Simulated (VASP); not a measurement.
# MgTe2 (Pa-3) in VASP: single point with LDA

Aim: the single point of MgTe2 with LDA.

All numbers are computed with VASP 6.6.1; they aren't measurements. Logs are shortened: lines on timing, memory, paths and dates and some standing lists are left out, and cuts for length are marked.

## Step 1: The structure

Symmetry: Pa-3, No. 205, cubic system. Conventional cell: a = 6.930 Å, b = 6.930 Å, c = 6.930 Å, α = 90.00°, β = 90.00°, γ = 90.00°. Around Mg (site symmetry -3) lie 6 Te at 2.90 Å. Te (site symmetry 3) has 1 Te at 2.75 Å and 3 Mg at 2.90 Å as nearest neighbours.

The cell comes from a database or a generator and needn't be the stable form of this composition.

## Step 2: Single point, LDA

INCAR reads:

```
PREC     = Accurate       # precision mode
ENCUT    = 520            # plane-wave cutoff, eV
EDIFF    = 1E-6           # SCF threshold, eV
ISMEAR   = -1             # smearing method
SIGMA    = 0.01           # smearing width, eV
LREAL    = F              # projectors in reciprocal space
LASPH    = T              # aspherical terms in the spheres
NELM     = 80             # most SCF steps
ALGO     = Normal         # electronic algorithm
ISIF     = 2              # what is computed and relaxed
LWAVE    = F              # write WAVECAR
LCHARG   = F              # write CHGCAR
NBANDS   = 40             # bands
```

KPOINTS reads:

```
regular mesh
0
Gamma
  4 4 4
```

POSCAR reads:

```
MgTe2
1.0
    6.9301743627      0.0000000000      0.0000000000
    0.0000000000      6.9301743627      0.0000000000
    0.0000000000      0.0000000000      6.9301743627
Mg Te
4 8
Direct
    0.0000000000      0.0000000000      0.0000000000
    0.5000000000      0.0000000000      0.5000000000
    0.5000000000      0.5000000000      0.0000000000
    0.0000000000      0.5000000000      0.5000000000
    0.3854172811      0.3854172811      0.3854172811
    0.1145827189      0.6145827189      0.8854172811
    0.8854172811      0.1145827189      0.6145827189
    0.6145827189      0.8854172811      0.1145827189
    0.6145827189      0.6145827189      0.6145827189
    0.8854172811      0.3854172811      0.1145827189
    0.1145827189      0.8854172811      0.3854172811
    0.3854172811      0.1145827189      0.8854172811
```

Potentials or basis: VASP PAW LDA potentials, release 64 (Mg, Te).

Launch:

```console
$ cat potpaw_LDA.64/Mg/POTCAR potpaw_LDA.64/Te/POTCAR > POTCAR
$ mpirun -np 1 vasp_std > vasp.out
```

OUTCAR:

```text
PREC = Accurate
   ENCUT = 520
   EDIFF = 1E-6
   ISMEAR = -1
   LREAL = F
   LASPH = T
   NELM = 80
   ISIF = 2

 ion  position               nearest neighbor table
   1  0.000  0.000  0.000-   6 2.90   7 2.90   8 2.90  10 2.90  11 2.90  12 2.90
   2  0.500  0.000  0.500-   5 2.90   7 2.90   8 2.90   9 2.90  11 2.90  12 2.90
   3  0.500  0.500  0.000-   5 2.90   6 2.90   8 2.90   9 2.90  10 2.90  12 2.90
   4  0.000  0.500  0.500-   5 2.90   6 2.90   7 2.90   9 2.90  10 2.90  11 2.90
   5  0.385  0.385  0.385-   9 2.75   3 2.90   4 2.90   2 2.90
   6  0.115  0.615  0.885-  10 2.75   3 2.90   4 2.90   1 2.90
   7  0.885  0.115  0.615-  11 2.75   2 2.90   4 2.90   1 2.90
   8  0.615  0.885  0.115-  12 2.75   2 2.90   3 2.90   1 2.90
   9  0.615  0.615  0.615-   5 2.75   3 2.90   4 2.90   2 2.90
  10  0.885  0.385  0.115-   6 2.75   3 2.90   4 2.90   1 2.90
  11  0.115  0.885  0.385-   7 2.75   2 2.90   4 2.90   1 2.90
  12  0.385  0.115  0.885-   8 2.75   2 2.90   3 2.90   1 2.90

  LATTYP: Found a simple cubic cell.
 ALAT       =     6.9301743627

  Lattice vectors:

 A1 = (   6.9301743627,   0.0000000000,   0.0000000000)
 A2 = (   0.0000000000,   6.9301743627,   0.0000000000)
 A3 = (   0.0000000000,   0.0000000000,   6.9301743627)

Analysis of symmetry for initial positions (statically):
=====================================================================
 Subroutine PRICEL returns:
 Original cell was already a primitive cell.

 Routine SETGRP: Setting up the symmetry group for a
 simple cubic supercell.

 Subroutine GETGRP returns: Found 24 space group operations
 (whereof  6 operations were pure point group operations)
 out of a pool of 48 trial point group operations.

The static configuration has the point symmetry S_6 .
 The point group associated with its full space group is T_h .

Analysis of symmetry for dynamics (positions and initial velocities):
=====================================================================
 Subroutine PRICEL returns:
 Original cell was already a primitive cell.

 Routine SETGRP: Setting up the symmetry group for a
 simple cubic supercell.

 Subroutine GETGRP returns: Found 24 space group operations
 (whereof  6 operations were pure point group operations)
 out of a pool of 48 trial point group operations.

The dynamic configuration has the point symmetry S_6 .
 The point group associated with its full space group is T_h .

 Subroutine INISYM returns: Found 24 space group operations
 (whereof  6 operations are pure point group operations),
 and found     1 'primitive' translations

----------------------------------------------------------------------------------------

                                     Primitive cell

  volume of cell :     332.8377

  direct lattice vectors                    reciprocal lattice vectors
     6.930174363  0.000000000  0.000000000     0.144296514  0.000000000  0.000000000
     0.000000000  6.930174363  0.000000000     0.000000000  0.144296514  0.000000000
     0.000000000  0.000000000  6.930174363     0.000000000  0.000000000  0.144296514

  length of vectors
     6.930174363  6.930174363  6.930174363     0.144296514  0.144296514  0.144296514

  position of ions in fractional coordinates (direct lattice)
     0.000000000  0.000000000  0.000000000
     0.500000000  0.000000000  0.500000000
     0.500000000  0.500000000  0.000000000
     0.000000000  0.500000000  0.500000000
     0.385417281  0.385417281  0.385417281
     0.114582719  0.614582719  0.885417281
     0.885417281  0.114582719  0.614582719
     0.614582719  0.885417281  0.114582719
     0.614582719  0.614582719  0.614582719
     0.885417281  0.385417281  0.114582719
     0.114582719  0.885417281  0.385417281
     0.385417281  0.114582719  0.885417281

  ion indices of the primitive-cell ions
   primitive index   ion index
                 1           1
                 2           2
                 3           3
                 4           4
                 5           5
                 6           6
                 7           7
                 8           8
                 9           9
                10          10
                11          11
                12          12

----------------------------------------------------------------------------------------

 KPOINTS: regular mesh

Automatic generation of k-mesh.
 Grid dimensions read from file:
 generate k-points for:    4    4    4

 Generating k-lattice:

  Cartesian coordinates                     Fractional coordinates (reciprocal lattice)
     0.036074128  0.000000000  0.000000000     0.250000000  0.000000000  0.000000000
     0.000000000  0.036074128  0.000000000     0.000000000  0.250000000  0.000000000
     0.000000000  0.000000000  0.036074128     0.000000000  0.000000000  0.250000000

  Length of vectors
     0.036074128  0.036074128  0.036074128

  Shift w.r.t. Gamma in fractional coordinates (k-lattice)
     0.000000000  0.000000000  0.000000000

 Subroutine IBZKPT returns following result:
 ===========================================

 Found     11 irreducible k-points:

 Following reciprocal coordinates:
            Coordinates               Weight
  0.000000  0.000000  0.000000      1.000000
  0.250000  0.000000  0.000000      6.000000
  0.500000  0.000000  0.000000      3.000000
  0.250000  0.250000  0.000000     12.000000
  0.500000  0.250000  0.000000      6.000000
 -0.250000  0.500000  0.000000      6.000000
  0.500000  0.500000  0.000000      3.000000
  0.250000  0.250000  0.250000      8.000000
  0.500000  0.250000  0.250000     12.000000
  0.500000  0.500000  0.250000      6.000000
  0.500000  0.500000  0.500000      1.000000
   k-points           NKPTS =     11   k-points in BZ     NKDIM =     11   number of bands    NBANDS=     40
   number of dos      NEDOS =    301   number of ions     NIONS =     12
   total plane-waves  NPLWV = 157464
   dimension x,y,z NGX =    54 NGY =   54 NGZ =   54
   dimension x,y,z NGXF=   108 NGYF=  108 NGZF=  108
   ions per type =               4   8
   NGX,Y,Z   is equivalent  to a cutoff of  12.95, 12.95, 12.95 a.u.
   NGXF,Y,Z  is equivalent  to a cutoff of  25.91, 25.91, 25.91 a.u.
 SYSTEM =  unknown system
   PREC   = accura    normal or accurate (medium, high low for compatibility)
   ISTART =      0    job   : 0-new  1-cont  2-samecut
   ICHARG =      2    charge: 1-file 2-atom 10-const
   ISPIN  =      1    spin polarized calculation?
   LNONCOLLINEAR =      F non collinear calculations
   LSORBIT =      F    spin-orbit coupling
   LASPH  =      T    aspherical Exc in radial PAW
   ENCUT  =  520.0 eV  38.22 Ry    6.18 a.u.  12.89 12.89 12.89*2*pi/ulx,y,z
   NELM   =     80;   NELMIN=  2; NELMDL= -5     # of ELM steps
   EDIFF  = 0.1E-05   stopping-criterion for ELM
   LREAL  =      F    real-space projection
   EDIFFG = 0.1E-04   stopping-criterion for IOM
   NSW    =      0    number of steps for IOM
   IBRION =     -1    ionic relax: 0-MD 1-quasi-New 2-CG
   NFREE  =      0    steps in history (QN), initial steepest desc. (CG)
   ISIF   =      2    stress and relaxation
   ISYM   =      2    0-nonsym 1-usesym 2-fastsym
   POTIM  = 0.5000    time-step for ionic-motion
   TEBEG  =    0.0;   TEEND  =   0.0 temperature during run
   PSTRESS=    0.0 pullay stress
   NELECT =      56.0000    total number of electrons
   NUPDOWN=      -1.0000    fix difference up-down
   EMIN   =  10.00;   EMAX   =-10.00  energy-range for DOS
   EFERMI =   0.00;   METHOD = LEGACY
   ISMEAR =    -1;   SIGMA  =   0.01  broadening in eV -4-tet -1-fermi 0-gaus
   EFERMI_NEDOS =   21; number of points for ismear=-14 and -15
   IALGO  =     38    algorithm
   IMIX   =      4    mixing-type and parameters
     AMIX     =   0.40;   BMIX     =  1.00
     AMIX_MAG =   1.60;   BMIX_MAG =  1.00
  volume/ion in A,a.u.               =      27.74       187.17
  Fermi-wavevector in a.u.,A,eV,Ry     =   0.903774  1.707886 11.113349  0.816808
  Thomas-Fermi vector in A             =   2.027141
   LORBIT       =      0    0 simple, 1 ext, 2 COOP (PROOUT), +10 PAW based schemes
   GGA     = CA    functional components
   LHFCALC =     F    Hartree Fock is set to
   AEXX    =    0.0000 exact exchange contribution
   IVDW    =     0    specifies the selected vdW correction
   LEPSILON=     F    determine dielectric tensor
   LRPA    =     F    only Hartree local field effects (RPA)
 non-spin polarized calculation
  energy-cutoff  :      520.00
  volume of cell :      332.84
 maximum number of plane-waves:      9045
 NGX is ok and might be reduce to    54
   NGX = 25   NGY = 25   NGZ = 25

 number of electron      55.9999997 magnetization

 Free energy of the ion-electron system (eV)
  ---------------------------------------------------
  ext. energy  EPLUGINS =         0.00000000
  ---------------------------------------------------
  free energy    TOTEN  =       -44.85148775 eV

  energy without entropy =      -44.85148775  energy(sigma->0) =      -44.85148775

 E-fermi :   5.4842     XC(G=0):  -9.4536

 val. band max:        5.2357909374   @ k =   0.2500   0.0000   0.0000
 cond. band min:       6.1704380151   @ k =   0.0000   0.0000   0.0000
 fundamental gap:      0.9346470778
 Fermi energy:         5.4842383809

 k-point     1 :       0.0000    0.0000    0.0000
  band No.  band energies     occupation
      1      -7.4581      2.00000
      2      -6.3301      2.00000
      3      -6.3301      2.00000
      4      -6.3301      2.00000
      5      -4.7626      2.00000
      6      -4.7626      2.00000
[... 32 lines left out ...]
     39      10.3000      0.00000
[... 429 lines left out ...]
     39       9.8101      0.00000
     40       9.8101      0.00000

------------------------ aborting loop because EDIFF is reached ----------------------------------------

  FORCE on cell =-STRESS in cart. coord.  units (eV):
  Direction    XX          YY          ZZ          XY          YZ          ZX
  --------------------------------------------------------------------------------------
  -------------------------------------------------------------------------------------
  Total       -0.1377708     -0.1377708     -0.1377708     -0.0000000      0.0000000     -0.0000000
  in kB       -0.6631859     -0.6631859     -0.6631859     -0.0000000      0.0000000     -0.0000000
  external PRESSURE =      -0.6631859 kB  Pullay stress =       0.0000000 kB

 VOLUME and BASIS-vectors are now :
 -----------------------------------------------------------------------------
  energy-cutoff  :      520.00
  volume of cell :      332.84
      direct lattice vectors                 reciprocal lattice vectors
     6.930174363  0.000000000  0.000000000     0.144296514  0.000000000  0.000000000
     0.000000000  6.930174363  0.000000000     0.000000000  0.144296514  0.000000000
     0.000000000  0.000000000  6.930174363     0.000000000  0.000000000  0.144296514

 POSITION                                       TOTAL-FORCE (eV/Angst)
 -----------------------------------------------------------------------------------
      0.00000      0.00000      0.00000        -0.000000     -0.000000      0.000000
      3.46509      0.00000      3.46509        -0.000000     -0.000000      0.000000
      3.46509      3.46509      0.00000        -0.000000     -0.000000      0.000000
      0.00000      3.46509      3.46509        -0.000000     -0.000000      0.000000
      2.67101      2.67101      2.67101        -0.021645     -0.021645     -0.021645
      0.79408      4.25917      6.13610         0.021645      0.021645     -0.021645
      6.13610      0.79408      4.25917        -0.021645      0.021645      0.021645
      4.25917      6.13610      0.79408         0.021645     -0.021645      0.021645
      4.25917      4.25917      4.25917         0.021645      0.021645      0.021645
      6.13610      2.67101      0.79408        -0.021645     -0.021645      0.021645
      0.79408      6.13610      2.67101         0.021645     -0.021645     -0.021645
      2.67101      0.79408      6.13610        -0.021645      0.021645     -0.021645
 -----------------------------------------------------------------------------------
    total drift:                                0.000000     -0.000000     -0.000000

  FREE ENERGIE OF THE ION-ELECTRON SYSTEM (eV)
  ---------------------------------------------------
  free  energy   TOTEN  =       -44.8514877509 eV

  energy  without entropy=      -44.8514877509  energy(sigma->0) =      -44.85148775
```

It took 2.3 min on 1 thread of AMD EPYC 9R14 (Zen 4), shared host; peak memory 0.33 GiB.

Results:

```yaml
Free_energy: -44.8515 eV
Pressure: -0.1 GPa
Largest_force: 0.037 eV/Å
Band_gap_on_the_k_mesh: 0.93 eV, indirect (least direct gap 0.95 eV)
```

Forces in eV/Å, atoms in the order of the input:
```
Mg   0.000  0.000  0.000
Mg   0.000  0.000  0.000
Mg   0.000  0.000  0.000
Mg   0.000  0.000  0.000
Te  -0.022 -0.022 -0.022
Te   0.022  0.022 -0.022
Te  -0.022  0.022  0.022
Te   0.022 -0.022  0.022
Te   0.022  0.022  0.022
Te  -0.022 -0.022  0.022
Te   0.022 -0.022 -0.022
Te  -0.022  0.022 -0.022
```

Caveat: spin-orbit coupling is left out, which moves the levels of the heavy elements. A k mesh can miss the band edges.
